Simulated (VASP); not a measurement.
# Lattice of Bi2S2O across functionals and dispersion corrections, part 3 of 3

How much does the cell of Bi2S2O depend on the functional? LASPH is on for some levels and off for others; the table marks which. The start is a computed cell from the Materials Project.

VASP 6.6.1, plane waves and PAW; the level of theory is named at each step.

So far. Step 3 (Relaxation with PBEsol): It ends at 21.44 Å³/atom, -2.4 % from the start, with 0.00 GPa left. The conventional cell has a = 3.934 and c = 13.857 Å. Step 4 (Relaxation with r2SCAN): It ends at 22.06 Å³/atom, +0.4 % from the start, with 0.02 GPa left. The conventional cell has a = 3.960 and c = 14.067 Å.

## (5) Relaxation with r2SCAN + rVV10

This step: r2SCAN with rVV10; plane waves and PAW (Bi_d, S, O) (VASP 6.6.1).

LUSE_VDW switches on a nonlocal correlation term for dispersion.

Contents of INCAR:

```
SYSTEM = Bi2S2O
PREC = Accurate
ENCUT = 560
EDIFF = 1E-06
NELM = 100
ISMEAR = -1
SIGMA = 0.05
LREAL = .FALSE.
ALGO = Normal
METAGGA = R2SCAN
LUSE_VDW = .TRUE.
IVDW_NL = 2
BPARAM = 11.95
CPARAM = 0.0093
LASPH = .TRUE.
NBANDS = 59
LORBIT = 11
LWAVE = .FALSE.
LCHARG = .FALSE.
KPAR = 8
IBRION = 2
NSW = 60
ISIF = 3
EDIFFG = -0.01
```

Contents of POSCAR:

```
Bi2S2O
1.0
    3.9541013900      0.0000000000      0.0000000000
    0.0000000000      3.9541013900      0.0000000000
    0.0000000000      0.0000000000     14.0505795800
Bi S O
4 4 2
Direct
    0.0000000000      0.5000000000      0.8664958300
    0.5000000000      0.0000000000      0.1335041700
    0.5000000000      0.0000000000      0.5890931400
    0.0000000000      0.5000000000      0.4109068600
    0.5000000000      0.0000000000      0.8943134100
    0.0000000000      0.5000000000      0.1056865900
    0.0000000000      0.5000000000      0.6874875200
    0.5000000000      0.0000000000      0.3125124800
    0.0000000000      0.0000000000      0.5000000000
    0.5000000000      0.5000000000      0.5000000000
```

Contents of KPOINTS:

```
Automatic mesh
0
Gamma
7 7 2
0 0 0
```

The projector-augmented-wave data sets are Bi_d, S and O (PBE family, release 64).

Started as:

```console
> mpirun -np 8 vasp_std
```

Log:

```text
[banner, memory and clock lines left out]
running    8 mpi-ranks, on    1 nodes
[...]
[... a notice as in an earlier step ...]

|                                                                             |
|               ----> ADVICE to this user running VASP <----                  |
|                                                                             |
|     You have switched on vdW-DFT.                                           |
|     This routine was written and supplied by Jiri Klimes. We recommend      |
|     that you carefully read and cite the following publications:            |
|       J. Klimes, D.R. Bowler, A. Michelides                                 |
|          J. Phys.: Cond Matt. 22 022201 (2010)                              |
|       J. Klimes, D.R. Bowler, A. Michelides                                 |
|          Phys. Rev. B. 83, 195131 (2011)                                    |
|     and references therein.                                                 |
|                                                                             |

 [... a notice as in an earlier step ...]

 LDA part: xc-table for (None), standard interpolation
 POSCAR, INCAR and KPOINTS ok, starting setup
[...]
entering main loop
       N       E                     dE             d eps       ncg     rms          rms(c)
Total rVV10 correction in eV:      2.1896259   102.3644152
Total rVV10 correction in eV:      2.1896259   102.3644152
Total rVV10 correction in eV:      2.1896259   102.3644152
Total rVV10 correction in eV:      2.1896259   102.3644152
Total rVV10 correction in eV:      2.1896259   102.3644152
Total rVV10 correction in eV:      2.1896259   102.3644152
Total rVV10 correction in eV:      2.1896259   102.3644152
Total rVV10 correction in eV:      2.1896259   102.3644152
DAV:   1     0.996022459544E+03    0.99602E+03   -0.48925E+04  2360   0.197E+03
DAV:   2    -0.859604752594E+02   -0.10820E+04   -0.10436E+04  2360   0.539E+02
DAV:   3    -0.295264221421E+03   -0.20930E+03   -0.19780E+03  2884   0.231E+02
DAV:   4    -0.311297369982E+03   -0.16033E+02   -0.15649E+02  2776   0.617E+01
DAV:   5    -0.312120406444E+03   -0.82304E+00   -0.81984E+00  3175   0.140E+01    0.145E+01
Total rVV10 correction in eV:      2.2635168   102.3644140
Total rVV10 correction in eV:      2.2635168   102.3644140
Total rVV10 correction in eV:      2.2635168   102.3644140
Total rVV10 correction in eV:      2.2635168   102.3644140
Total rVV10 correction in eV:      2.2635168   102.3644140
Total rVV10 correction in eV:      2.2635168   102.3644140
Total rVV10 correction in eV:      2.2635168   102.3644140
Total rVV10 correction in eV:      2.2635168   102.3644140
DAV:   6    -0.282445352775E+03    0.29675E+02   -0.16254E+01  3275   0.439E+01    0.872E+00
[...]
Total rVV10 correction in eV:      2.3142668   102.3644147
Total rVV10 correction in eV:      2.3142668   102.3644147
Total rVV10 correction in eV:      2.3142668   102.3644147
Total rVV10 correction in eV:      2.3142668   102.3644147
Total rVV10 correction in eV:      2.3142668   102.3644147
Total rVV10 correction in eV:      2.3142668   102.3644147
Total rVV10 correction in eV:      2.3142668   102.3644147
Total rVV10 correction in eV:      2.3142668   102.3644147
DAV:   1    -0.283093855297E+03   -0.64855E-03   -0.53971E-02  2587   0.109E+00    0.195E-01
Total rVV10 correction in eV:      2.3139852   102.3644147
Total rVV10 correction in eV:      2.3139852   102.3644147
Total rVV10 correction in eV:      2.3139852   102.3644147
Total rVV10 correction in eV:      2.3139852   102.3644147
Total rVV10 correction in eV:      2.3139852   102.3644147
Total rVV10 correction in eV:      2.3139852   102.3644147
Total rVV10 correction in eV:      2.3139852   102.3644147
Total rVV10 correction in eV:      2.3139852   102.3644147
DAV:   2    -0.283093547819E+03    0.30748E-03   -0.30612E-03  2938   0.344E-01    0.846E-02
Total rVV10 correction in eV:      2.3138829   102.3644147
Total rVV10 correction in eV:      2.3138829   102.3644147
Total rVV10 correction in eV:      2.3138829   102.3644147
Total rVV10 correction in eV:      2.3138829   102.3644147
Total rVV10 correction in eV:      2.3138829   102.3644147
Total rVV10 correction in eV:      2.3138829   102.3644147
Total rVV10 correction in eV:      2.3138829   102.3644147
Total rVV10 correction in eV:      2.3138829   102.3644147
DAV:   3    -0.283093419792E+03    0.12803E-03   -0.34387E-04  3004   0.110E-01    0.595E-02
Total rVV10 correction in eV:      2.3138074   102.3644147
Total rVV10 correction in eV:      2.3138074   102.3644147
Total rVV10 correction in eV:      2.3138074   102.3644147
Total rVV10 correction in eV:      2.3138074   102.3644147
Total rVV10 correction in eV:      2.3138074   102.3644147
Total rVV10 correction in eV:      2.3138074   102.3644147
Total rVV10 correction in eV:      2.3138074   102.3644147
Total rVV10 correction in eV:      2.3138074   102.3644147
DAV:   4    -0.283093365207E+03    0.54586E-04   -0.12348E-04  3394   0.752E-02    0.199E-02
 hard stop encountered!  aborting job ...
|                                                                             |
|           W    W    AA    RRRRR   N    N  II  N    N   GGGG   !!!           |
|           W    W   A  A   R    R  NN   N  II  NN   N  G    G  !!!           |
|           W    W  A    A  R    R  N N  N  II  N N  N  G       !!!           |
|           W WW W  AAAAAA  RRRRR   N  N N  II  N  N N  G  GGG   !            |
|           WW  WW  A    A  R   R   N   NN  II  N   NN  G    G                |
|           W    W  A    A  R    R  N    N  II  N    N   GGGG   !!!           |
|                                                                             |
|     The electronic self-consistency was not achieved in the given           |
|     number of steps (NELM). The forces and other quantities evaluated       |
|     might not be reliable so examine the results carefully. If you find     |
|     spurious results, we suggest increasing NELM, if you were close to      |
|     convergence or switching to a different ALGO or adjusting the           |
|     density mixing parameters otherwise.                                    |
|                                                                             |

 soft stop encountered!  aborting job ...
```

Wall time 31 min (8 MPI ranks of AMD EPYC 7R43, shared host).

The run was stopped at its time limit, by a STOPCAR file.

By then 7 ionic steps had been finished.

More ranks or a longer limit would be the way on, or going on from the last geometry.

## (6) Relaxation with SCAN

This step: SCAN; plane waves and PAW (Bi_d, S, O) (VASP 6.6.1).

SCAN adds the kinetic-energy density; it is numerically more delicate than r2SCAN.

Changes to INCAR since step 5:

```diff
@@ -9,7 +9,3 @@
 ALGO = Normal
-METAGGA = R2SCAN
-LUSE_VDW = .TRUE.
-IVDW_NL = 2
-BPARAM = 11.95
-CPARAM = 0.0093
+METAGGA = SCAN
 LASPH = .TRUE.
```

POSCAR is that of step 5.

KPOINTS is that of step 5.

Started as:

```console
> mpirun -np 8 vasp_std
```

Log:

```text
[... set-up lines as in an earlier step ...]
 entering main loop
       N       E                     dE             d eps       ncg     rms          rms(c)
DAV:   1     0.922780565930E+03    0.92278E+03   -0.48793E+04  2360   0.197E+03
DAV:   2    -0.173265925742E+03   -0.10960E+04   -0.10571E+04  2360   0.540E+02
DAV:   3    -0.382864847471E+03   -0.20960E+03   -0.19808E+03  2900   0.233E+02
DAV:   4    -0.398767731270E+03   -0.15903E+02   -0.15487E+02  2800   0.618E+01
[...]
DAV:  20    -0.371350858733E+03    0.24858E-05   -0.28606E-07  1373   0.320E-03    0.111E-03
DAV:  21    -0.371350857724E+03    0.10088E-05   -0.12540E-07  1351   0.238E-03    0.800E-04
DAV:  22    -0.371350857375E+03    0.34877E-06   -0.58338E-08  1351   0.137E-03
   1 F= -.37135086E+03 E0= -.37135086E+03  d E =-.371351E+03
[... from here on, the cycles between the ionic steps are left out ...]
   2 F= -.37135264E+03 E0= -.37135264E+03  d E =-.178316E-02
   3 F= -.37135275E+03 E0= -.37135275E+03  d E =-.189016E-02
   4 F= -.37135276E+03 E0= -.37135276E+03  d E =-.189906E-02
   5 F= -.37135274E+03 E0= -.37135274E+03  d E =0.116746E-04
   6 F= -.37135282E+03 E0= -.37135282E+03  d E =-.629293E-04
[...]
hard stop encountered!  aborting job ...
[...]
soft stop encountered!  aborting job ...
   7 F= -.37135285E+03 E0= -.37135285E+03  d E =-.981769E-06
 deleting file STOPCAR
```

Run time: 31 min. Hardware: 8 MPI ranks; peak memory 4.2 GiB.

The run was stopped at its time limit, by a STOPCAR file.

By then 6 ionic steps had been finished.

More ranks or a longer limit would be the way on, or going on from the last geometry.

## (7) Relaxation with PBEsol + D3(BJ)

This step: PBEsol with D3(BJ); plane waves and PAW (Bi_d, S, O) (VASP 6.6.1).

A dispersion term adds the long-range attraction that semilocal functionals lack. D3 with Becke-Johnson damping keeps a finite attraction at short range.

Changes to INCAR since step 6:

```diff
@@ -9,4 +9,4 @@
 ALGO = Normal
-METAGGA = SCAN
-LASPH = .TRUE.
+GGA = PS
+IVDW = 12
 NBANDS = 59
```

POSCAR is that of step 6.

KPOINTS is that of step 6.

Started as:

```console
> mpirun -np 8 vasp_std
```

Log:

```text
[... set-up lines as in an earlier step ...]
 entering main loop
       N       E                     dE             d eps       ncg     rms          rms(c)
[... 15 cycles as in an earlier step ...]
   1 F= -.55350693E+02 E0= -.55350691E+02  d E =-.553507E+02
[... from here on, the cycles between the ionic steps are left out ...]
   2 F= -.55410613E+02 E0= -.55410610E+02  d E =-.599206E-01
   3 F= -.55464842E+02 E0= -.55464840E+02  d E =-.114149E+00
   4 F= -.55495166E+02 E0= -.55495163E+02  d E =-.303238E-01
   5 F= -.55498827E+02 E0= -.55498824E+02  d E =-.339853E-01
   6 F= -.55509216E+02 E0= -.55509212E+02  d E =-.103887E-01
   7 F= -.55509262E+02 E0= -.55509258E+02  d E =-.104348E-01
   8 F= -.55512931E+02 E0= -.55512927E+02  d E =-.366936E-02
   9 F= -.55513398E+02 E0= -.55513393E+02  d E =-.413614E-02
  10 F= -.55513409E+02 E0= -.55513404E+02  d E =-.414724E-02
  11 F= -.55514027E+02 E0= -.55514022E+02  d E =-.618228E-03
  12 F= -.55515100E+02 E0= -.55515094E+02  d E =-.169031E-02
  13 F= -.55515203E+02 E0= -.55515197E+02  d E =-.179355E-02
  14 F= -.55514527E+02 E0= -.55514521E+02  d E =0.676241E-03
  15 F= -.55515316E+02 E0= -.55515310E+02  d E =-.112959E-03
[...]
reached required accuracy - stopping structural energy minimisation
```

Elapsed: 15 min, on 8 MPI ranks; peak memory 4.2 GiB; 1.7 h of CPU time.

Parts of OUTCAR (step 7):

```text
 Edisp (eV)   -3.33340

 Edisp (eV)   -3.32743

  Total       0.03441     0.03441    -0.01672     0.00000     0.00000     0.00000
  in kB       0.26652     0.26652    -0.12950     0.00000     0.00000     0.00000
  external pressure =        0.13 kB  Pullay stress =        0.00 kB

 POSITION                                       TOTAL-FORCE (eV/Angst)
 -----------------------------------------------------------------------------------
     -0.00000      1.95209     11.81215        -0.000000      0.000000      0.001232
      1.95209      0.00000      1.75867         0.000000     -0.000000     -0.001232
      1.95209      0.00000      8.04920        -0.000000      0.000000      0.007644
     -0.00000      1.95209      5.52162         0.000000     -0.000000     -0.007644
      1.95209      3.90418     12.13332         0.000000     -0.000000     -0.006868
     -0.00000      1.95209      1.43750        -0.000000      0.000000      0.006868
     -0.00000      1.95209      9.31736         0.000000     -0.000000     -0.006431
      1.95209      0.00000      4.25346        -0.000000      0.000000      0.006431
     -0.00000      0.00000      6.78541         0.000000     -0.000000      0.000000
      1.95209      1.95209      6.78541         0.000000      0.000000      0.000000
 -----------------------------------------------------------------------------------
    total drift:                                0.000000      0.000000      0.000000

  FREE ENERGIE OF THE ION-ELECTRON SYSTEM (eV)
  ---------------------------------------------------
  free  energy   TOTEN  =       -55.5153157522 eV

  energy  without entropy=      -55.5153041433  energy(sigma->0) =      -55.51530995

[... 2 parts as in an earlier step ...]

[... 2 further parts left out ...]
[key lines of the parts left out:]
E-fermi :   6.8069
```

It ends at 20.69 Å³/atom, -5.8 % from the start, with 0.01 GPa left. The conventional cell has a = 3.904 and c = 13.571 Å. Against plain PBEsol, the dispersion term moves a by -0.8 % and c by -2.1 %.

## (8) Relaxation with vdW-DF-cx

This step: vdW-DF-cx; plane waves and PAW (Bi_d, S, O) (VASP 6.6.1).

vdW-DF-cx takes its exchange from the same plasmon model as its correlation.

Changes to INCAR since step 7:

```diff
@@ -9,4 +9,6 @@
 ALGO = Normal
-GGA = PS
-IVDW = 12
+GGA = CX
+AGGAC = 0
+LUSE_VDW = .TRUE.
+LASPH = .TRUE.
 NBANDS = 59
```

POSCAR is that of step 7.

KPOINTS is that of step 7.

Started as:

```console
> mpirun -np 8 vasp_std
```

Log:

```text
[banner, memory and clock lines left out]
running    8 mpi-ranks, on    1 nodes
[...]
[... a notice as in an earlier step ...]

 [... a notice as in an earlier step ...]

 [... a notice as in an earlier step ...]

 LDA part: xc-table for (Slater+PW92), standard interpolation
 POSCAR, INCAR and KPOINTS ok, starting setup
[...]
entering main loop
       N       E                     dE             d eps       ncg     rms          rms(c)
DAV:   1     0.124440068181E+04    0.12444E+04   -0.47898E+04  2360   0.193E+03
DAV:   2     0.188652437723E+03   -0.10557E+04   -0.10187E+04  2360   0.528E+02
DAV:   3    -0.163126808563E+02   -0.20497E+03   -0.19330E+03  2826   0.226E+02
DAV:   4    -0.321606696452E+02   -0.15848E+02   -0.15456E+02  2776   0.604E+01
[...]
DAV:  13    -0.274259633982E+02   -0.23554E-04   -0.39507E-05  3048   0.309E-02    0.155E-02
DAV:  14    -0.274259683410E+02   -0.49428E-05   -0.10841E-05  2445   0.181E-02    0.119E-02
DAV:  15    -0.274259689594E+02   -0.61843E-06   -0.25424E-06  2392   0.792E-03
   1 F= -.27425969E+02 E0= -.27425968E+02  d E =-.274260E+02
[... from here on, the cycles between the ionic steps are left out ...]
   2 F= -.27441329E+02 E0= -.27441328E+02  d E =-.153605E-01
   3 F= -.27442103E+02 E0= -.27442102E+02  d E =-.161342E-01
   4 F= -.27448712E+02 E0= -.27448710E+02  d E =-.660848E-02
   5 F= -.27448731E+02 E0= -.27448729E+02  d E =-.662756E-02
   6 F= -.27450626E+02 E0= -.27450625E+02  d E =-.189573E-02
   7 F= -.27450640E+02 E0= -.27450638E+02  d E =-.190938E-02
   8 F= -.27451341E+02 E0= -.27451339E+02  d E =-.700726E-03
   9 F= -.27451343E+02 E0= -.27451341E+02  d E =-.703203E-03
  10 F= -.27451514E+02 E0= -.27451512E+02  d E =-.171186E-03
  11 F= -.27451729E+02 E0= -.27451726E+02  d E =-.385367E-03
[...]
soft stop encountered!  aborting job ...
  12 F= -.27451857E+02 E0= -.27451854E+02  d E =-.128128E-03
 trial-energy change:   -0.000128  1 .order   -0.000130   -0.000212   -0.000048
 step:   1.2114(harm=  1.2114)  dis= 0.00260  next Energy=   -27.451866 (dE=-0.137E-03)
 deleting file STOPCAR
```

It took 31 min on 8 MPI ranks; peak memory 8 GiB.

The run was stopped at its time limit, by a STOPCAR file.

By then 12 ionic steps had been finished.

More ranks or a longer limit would be the way on, or going on from the last geometry.

## (9) The cells as a table

This step: relaxed cells at several levels; plane waves and PAW (VASP 6.6.1).

This step runs nothing: it gathers the runs above.

Lengths are those of the conventional cell; cost is the wall time of each run, as given at its step, times its ranks, without the set-up around it; LASPH differs between rows, which moves results and costs too. Results by level, by row:

| level | volume (Å³/atom) | change from the start (%) | a (Å) | c (Å) | cost (core minutes) | LASPH |
| --- | --- | --- | --- | --- | --- | --- |
| LDA | 20.97 | -4.6 | 3.911 | 13.71 | 67.3 | off |
| PBEsol | 21.44 | -2.4 | 3.934 | 13.86 | 59.3 | off |
| r2SCAN | 22.06 | 0.4 | 3.96 | 14.07 | 149 | on |
| PBEsol + D3(BJ) | 20.69 | -5.8 | 3.904 | 13.57 | 116 | off |

## (10) Summary of results

```yaml
volume_lda: 20.97 Å³/atom
volume_pbesol: 21.44 Å³/atom
volume_r2scan: 22.06 Å³/atom
volume_pbesol_d3_bj: 20.69 Å³/atom
```

For Bi2S2O the levels give volumes between 20.69 Å³/atom (PBEsol + D3(BJ)) and 22.06 Å³/atom (r2SCAN), a spread of 6.6 %, while the cost of the finished runs spans a factor of 2.5. The costs hold the number of ionic steps as well as the price of the functional. Adding D3(BJ) to PBEsol changes the volume by -3.5 % (a by -0.8 % and c by -2.1 %). Within 0.02 Å all end in space group P4/nmm; the runs can't lower the symmetry of the start. Spin-orbit coupling is left out. LASPH is on for some levels and off for others, so differences between them are not the functional's alone. Not obtained: r2SCAN + rVV10, because the run hit its time limit. Not obtained: SCAN, because the run hit its time limit. Not obtained: vdW-DF-cx, because the run hit its time limit. Each is a single relaxation on the plane waves of the start cell, so larger changes of volume carry a basis-set error that was not tested here. Zero-point and thermal expansion are not included.

[Lines on the potential files, build, host, timing and source positions are cut from VASP's logs without a mark.]

[Logs are printed without paths, hosts, clocks, repeated set-up lines and the standing remarks that a program may print on its own settings, such as how far it seeks lower states.]

[Hosts, paths, dates, database ids (printed as entryN), source tags and the programs' standing remarks are cut or masked in the printed files.]

[A measured line is paired with the nearest computed mode of its activity, which favours agreement.]

[In band tables of VASP the shares of atoms and orbitals are scaled to a sum of 1 inside the atoms' spheres.]
